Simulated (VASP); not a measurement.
# La with LDA: from relaxation to properties, part 4 of 4

Aim: relax La, then compute properties on the relaxed cell. The start cell is built, not measured: it takes the structure of COD entry 9010991, Gd (space group 194 there), with all of its atoms replaced by other elements, volume scaled by an estimate. Left out of this account: 1 further run (relaxation: it shows nothing beyond the runs told).

VASP 6.6.1, plane waves and PAW; the level of theory is named at each step.

Still holding for the runs below: The k-mesh is coarse for a metal.

So far. Step 6 (Density of states (LDA)): The finer mesh and the other smearing move the Fermi level by +0.09 eV from the 6×6×4 run, one measure of the sampling error in the zero of the bands above. Of the states within 0.3 eV of the Fermi level, the largest shares in the PAW spheres are La d 36 % and La f 12 %. The rest lies in smaller channels or between the spheres. The relaxed cell has a = 3.552, c = 5.863 Å (conventional setting).

## 8. Bands along the symmetry lines (LDA + SOC)

This step: LDA, spin-orbit coupling; plane waves and PAW (La) (VASP 6.6.1).

Levels along the symmetry lines show where the bands peak and cross; KPOINTS_OPT computes them in the converged potential. Spin-orbit coupling needs spinors and the noncollinear program, where each band holds one electron.

File INCAR:

```
SYSTEM = La
PREC = Accurate
ENCUT = 400
EDIFF = 1E-06
NELM = 100
ISMEAR = 1
SIGMA = 0.2
LREAL = .FALSE.
ALGO = Normal
GGA = CA
LNONCOLLINEAR = .TRUE.
MAGMOM = 0 0 0 0 0 0
NBANDS = 34
GGA_COMPAT = .FALSE.
LASPH = .TRUE.
LSORBIT = .TRUE.
LMAXMIX = 6
LORBIT = 11
LWAVE = .FALSE.
LCHARG = .FALSE.
```

File POSCAR:

```
La
1.0
    3.5515475315      0.0000000000      0.0000000000
   -1.7757737657      3.0757303828      0.0000000000
    0.0000000000      0.0000000000      5.8630983306
La
2
Direct
    0.3333333330      0.6666666670      0.2500000000
    0.6666666670      0.3333333330      0.7500000000
```

File KPOINTS:

```
Automatic mesh
0
Gamma
5 5 3
0 0 0
```

File KPOINTS_OPT:

```
Line mode
16
Line-mode
Reciprocal
  0.00000000   0.00000000   0.00000000 GAMMA
  0.50000000   0.00000000   0.00000000 M

  0.50000000   0.00000000   0.00000000 M
  0.33333333   0.33333333   0.00000000 K

  0.33333333   0.33333333   0.00000000 K
  0.00000000   0.00000000   0.00000000 GAMMA

  0.00000000   0.00000000   0.00000000 GAMMA
  0.00000000   0.00000000   0.50000000 A

  0.00000000   0.00000000   0.50000000 A
  0.50000000   0.00000000   0.50000000 L

  0.50000000   0.00000000   0.50000000 L
  0.33333333   0.33333333   0.50000000 H

  0.33333333   0.33333333   0.50000000 H
  0.00000000   0.00000000   0.50000000 A

  0.50000000   0.00000000   0.50000000 L
  0.50000000   0.00000000   0.00000000 M

  0.33333333   0.33333333   0.00000000 K
  0.33333333   0.33333333   0.50000000 H
```

PAW data sets: La (LDA family, release 64).

Launch:

```console
$ mpirun -np 1 vasp_ncl
```

The program printed:

```text
[... set-up lines as in an earlier step ...]
 entering main loop
       N       E                     dE             d eps       ncg     rms          rms(c)
DAV:   1     0.270231993571E+03    0.27023E+03   -0.62289E+03   688   0.150E+03
DAV:   2     0.452362840728E+02   -0.22500E+03   -0.21867E+03   928   0.359E+02
DAV:   3    -0.444867152675E+01   -0.49685E+02   -0.48209E+02  1088   0.191E+02
DAV:   4    -0.104364204599E+02   -0.59877E+01   -0.56677E+01  1310   0.697E+01
DAV:   5    -0.115089362013E+02   -0.10725E+01   -0.10261E+01  1352   0.301E+01    0.442E+00
DAV:   6    -0.116367097164E+02   -0.12777E+00   -0.20521E+00  1360   0.132E+01    0.205E+00
DAV:   7    -0.116566802451E+02   -0.19971E-01   -0.49841E-01  1360   0.703E+00    0.741E-01
DAV:   8    -0.116663522540E+02   -0.96720E-02   -0.12721E-01  1360   0.307E+00    0.368E-01
DAV:   9    -0.116691749077E+02   -0.28227E-02   -0.34380E-02  1352   0.199E+00    0.150E-01
DAV:  10    -0.116700152559E+02   -0.84035E-03   -0.93913E-03  1336   0.737E-01    0.628E-02
DAV:  11    -0.116702630855E+02   -0.24783E-03   -0.26971E-03  1296   0.520E-01    0.148E-02
DAV:  12    -0.116703395878E+02   -0.76502E-04   -0.77462E-04  1328   0.211E-01    0.194E-02
DAV:  13    -0.116703648740E+02   -0.25286E-04   -0.24571E-04  1248   0.151E-01    0.534E-03
DAV:  14    -0.116703718990E+02   -0.70250E-05   -0.73744E-05  1072   0.669E-02    0.334E-03
DAV:  15    -0.116703741109E+02   -0.22119E-05   -0.23252E-05  1224   0.518E-02    0.443E-03
DAV:  16    -0.116703746623E+02   -0.55144E-06   -0.65202E-06   960   0.205E-02
   1 F= -.11670375E+02 E0= -.11665375E+02  d E =-.149980E-01  mag=    -0.0000     0.0000     0.0000
 Start KPOINTS_OPT (optional k-point list driver)
k-point batch [1-10\144]
       N       E                     dE             ncg
DAV:   1     0.166468041104E+04    0.61061E+03      680
DAV:   2    -0.589494789103E+03   -0.22542E+04      936
DAV:   3    -0.116598648027E+04   -0.57649E+03     1136
DAV:   4    -0.123916963962E+04   -0.73183E+02     1294
DAV:   5    -0.124985742871E+04   -0.10688E+02     1360
DAV:   6    -0.125158063674E+04   -0.17232E+01     1360
DAV:   7    -0.125194161864E+04   -0.36098E+00     1360
DAV:   8    -0.125203310186E+04   -0.91483E-01     1360
DAV:   9    -0.125205865734E+04   -0.25555E-01     1360
DAV:  10    -0.125206572337E+04   -0.70660E-02     1360
DAV:  11    -0.125206776332E+04   -0.20399E-02     1360
DAV:  12    -0.125206832846E+04   -0.56514E-03     1328
DAV:  13    -0.125206848780E+04   -0.15934E-03     1176
DAV:  14    -0.125206853192E+04   -0.44120E-04     1056
DAV:  15    -0.125206854411E+04   -0.12193E-04     1024
DAV:  16    -0.125206854751E+04   -0.34030E-05     1000
DAV:  17    -0.125206854844E+04   -0.92852E-06      984
[...]
k-point batch [141-144\144]
       N       E                     dE             ncg
DAV:   1     0.485222474915E+04   -0.23711E+04      272
DAV:   2     0.398561174936E+04   -0.86661E+03      368
DAV:   3     0.379132474999E+04   -0.19429E+03      432
DAV:   4     0.376788657756E+04   -0.23438E+02      510
DAV:   5     0.376412657063E+04   -0.37600E+01      544
DAV:   6     0.376326133055E+04   -0.86524E+00      544
DAV:   7     0.376302934243E+04   -0.23199E+00      544
DAV:   8     0.376296163132E+04   -0.67711E-01      544
DAV:   9     0.376294069572E+04   -0.20936E-01      544
DAV:  10     0.376293441761E+04   -0.62781E-02      544
DAV:  11     0.376293245953E+04   -0.19581E-02      544
DAV:  12     0.376293190467E+04   -0.55485E-03      528
DAV:  13     0.376293174487E+04   -0.15980E-03      432
DAV:  14     0.376293169910E+04   -0.45775E-04      352
DAV:  15     0.376293168659E+04   -0.12502E-04      352
DAV:  16     0.376293168299E+04   -0.36026E-05      352
DAV:  17     0.376293168199E+04   -0.10045E-05      352
DAV:  18     0.376293168178E+04   -0.20444E-06      304
```

Wall time 12 min (1 MPI rank of Intel Xeon Platinum 8488C (Sapphire Rapids), shared host); peak memory 0.24 GiB.

From OUTCAR (step 8):

```text
   k-points           NKPTS =     10   k-points in BZ     NKDIM =     10   number of bands    NBANDS=     34

   NELECT =      22.0000    total number of electrons

 E-fermi :   9.0586

 k-point     1 :       0.0000    0.0000    0.0000
  band No.  band energies     occupation
    ...
     16      -5.2295      1.00000
     17       6.1482      1.00000
     18       6.1482      1.00000
     19       7.2637      1.00000
     20       7.2637      1.00000
     21      10.1292     -0.00000
     22      10.1292     -0.00000
     23      10.5275     -0.00000
     24      10.5280     -0.00000
     25      10.6123     -0.00000
    ...

  Total        0.6746081      0.6746081     -0.0506855      0.0000000     -0.0000000      0.0000000
  in kB       16.8759835     16.8759835     -1.2679464      0.0000000     -0.0000000      0.0000000
  external PRESSURE =      10.8280068 kB  Pullay stress =       0.0000000 kB

 POSITION                                       TOTAL-FORCE (eV/Angst)
 -----------------------------------------------------------------------------------
     -0.00000      2.05049      1.46577         0.000000     -0.000000      0.000000
      1.77577      1.02524      4.39732        -0.000000      0.000000     -0.000000
 -----------------------------------------------------------------------------------
    total drift:                                0.000000     -0.000000      0.000000

  FREE ENERGIE OF THE ION-ELECTRON SYSTEM (eV)
  ---------------------------------------------------
  free  energy   TOTEN  =       -11.6703746623 eV

  energy  without entropy=      -11.6553767034  energy(sigma->0) =      -11.66537534

 Spin-Orbit-Coupling matrix elements
 Ion:    1  E_soc:     -0.6253387
 Ion:    2  E_soc:     -0.6253387

 magnetization (x)
# of ion       s       p       d       f       tot
--------------------------------------------------
    1        0.000   0.000   0.000   0.000   0.000
    2       -0.000   0.000   0.000   0.000  -0.000
--------------------------------------------------
tot         -0.000   0.000   0.000   0.000  -0.000

 magnetization (y)
# of ion       s       p       d       f       tot
--------------------------------------------------
    1        0.000   0.000  -0.000  -0.000  -0.000
    2        0.000   0.000  -0.000   0.000  -0.000
--------------------------------------------------
tot          0.000   0.000  -0.000  -0.000  -0.000

 magnetization (z)
# of ion       s       p       d       f       tot
--------------------------------------------------
    1        0.000   0.000   0.000   0.000   0.000
    2        0.000   0.000   0.000   0.000   0.000
--------------------------------------------------
tot          0.000   0.000   0.000   0.000   0.000

[... 7 parts as in an earlier step ...]

[... 9 further parts left out ...]
```

LASPH is switched on together with spin-orbit coupling, so the change from the scalar run holds both.

This step gave:

```yaml
scf_cycles: 16
bands: 34
irreducible_k_points: 10
free_energy_toten: -11.67 eV
energy_at_zero_smearing: -11.67 eV
fermi_energy: 9.059 eV
pressure: 1.083 GPa
```

On-site spin-orbit energy by atom:

```csv
atom,on-site spin-orbit energy (eV)
La1,-0.625
La2,-0.625
```

Electronic bands along the path, in eV, zero at the Fermi level; # counts the bands kept:

```csv
point,#3,#4,#5,#6,#7,#8,#9,#10
Γ,-1.79,-1.79,1.07,1.07,1.47,1.47,1.55,1.55
0.47 of the way,-1.03,-1.03,0.22,0.22,0.43,0.43,1.04,1.04
M,-1.32,-1.32,-1.10,-1.10,1.48,1.48,1.53,1.53
0.47 of the way,-1.10,-1.10,-0.45,-0.45,0.90,0.90,1.39,1.39
K,0.36,0.36,0.61,0.61,0.71,0.71,0.99,0.99
0.47 of the way,-0.39,-0.39,-0.29,-0.29,-0.26,-0.26,0.71,0.71
Γ,-1.79,-1.79,1.07,1.07,1.47,1.47,1.55,1.55
0.47 of the way,-1.67,-1.67,0.91,0.91,1.41,1.41,1.46,1.46
A,-1.58,-1.58,0.79,0.79,0.79,0.79,1.55,1.55
0.47 of the way,-0.98,-0.98,0.05,0.05,0.05,0.05,1.14,1.14
L,-1.82,-1.82,-0.56,-0.56,-0.56,-0.56,1.75,1.75
0.47 of the way,-1.34,-1.34,-0.20,-0.20,-0.20,-0.20,1.14,1.14
H,-0.71,-0.71,-0.21,-0.21,-0.08,-0.08,1.28,1.28
0.53 of the way,-0.82,-0.82,0.20,0.20,0.25,0.25,0.70,0.70
A,-1.58,-1.58,0.79,0.79,0.79,0.79,1.55,1.55
jump to L,-1.82,-1.82,-0.56,-0.56,-0.56,-0.56,1.75,1.75
0.53 of the way,-1.70,-1.70,-0.25,-0.25,0.06,0.06,1.25,1.25
M,-1.32,-1.32,-1.10,-1.10,1.48,1.48,1.53,1.53
jump to K,0.36,0.36,0.61,0.61,0.71,0.71,0.99,0.99
0.47 of the way,-0.26,-0.26,-0.18,-0.18,0.63,0.63,1.19,1.19
H,-0.71,-0.71,-0.21,-0.21,-0.08,-0.08,1.28,1.28
```

At these settings, which differ from those of the relaxation, the cell is under a pressure of 1.1 GPa. Part of this is the spin-orbit coupling, so a relaxation with it would give a larger cell.

## 9. Results

```
relaxed volume                            : 32.02 Å³/atom
relaxed conventional cell a, b, c         : 3.552, 3.552, 5.863 Å; angles 90.0, 90.0, 120.0°
space group after relaxing, within 0.02 Å : P6_3/mmc (No. 194)
band gap                                  : none, a metal
DOS at the Fermi level                    : 3.01 states/eV/cell
shallowest level of the frozen cores      : La1 4d, 96.5 eV deep
band gap (LDA + SOC)                      : none, a metal
```

With LDA, La relaxes to 32.02 Å³/atom in space group P6_3/mmc and comes out as a metal. Band structure (LDA): Of the bands kept, 3 cross the Fermi level on this path. Bands along the symmetry lines (LDA + SOC): Of the bands kept, 6 cross the Fermi level on this path (spinor bands, one electron each). LASPH was switched on together with spin-orbit coupling, so shifts put down to the coupling hold both changes. The k-sampling is coarse for a metal, so the Fermi level, pressures and the shape of the cell carry errors. No search among competing phases was made. All values are for a static lattice at zero temperature.

[Lines on the potential files, build, host, timing and source positions are cut from VASP's logs without a mark.]

[Logs are printed without paths, hosts, clocks, repeated set-up lines and the standing remarks that a program may print on its own settings, such as how far it seeks lower states.]

[Hosts, paths, dates, database ids (printed as entryN), source tags and the programs' standing remarks are cut or masked in the printed files.]

[A measured line is paired with the nearest computed mode of its activity, which favours agreement.]

[In band tables of VASP the shares of atoms and orbitals are scaled to a sum of 1 inside the atoms' spheres.]
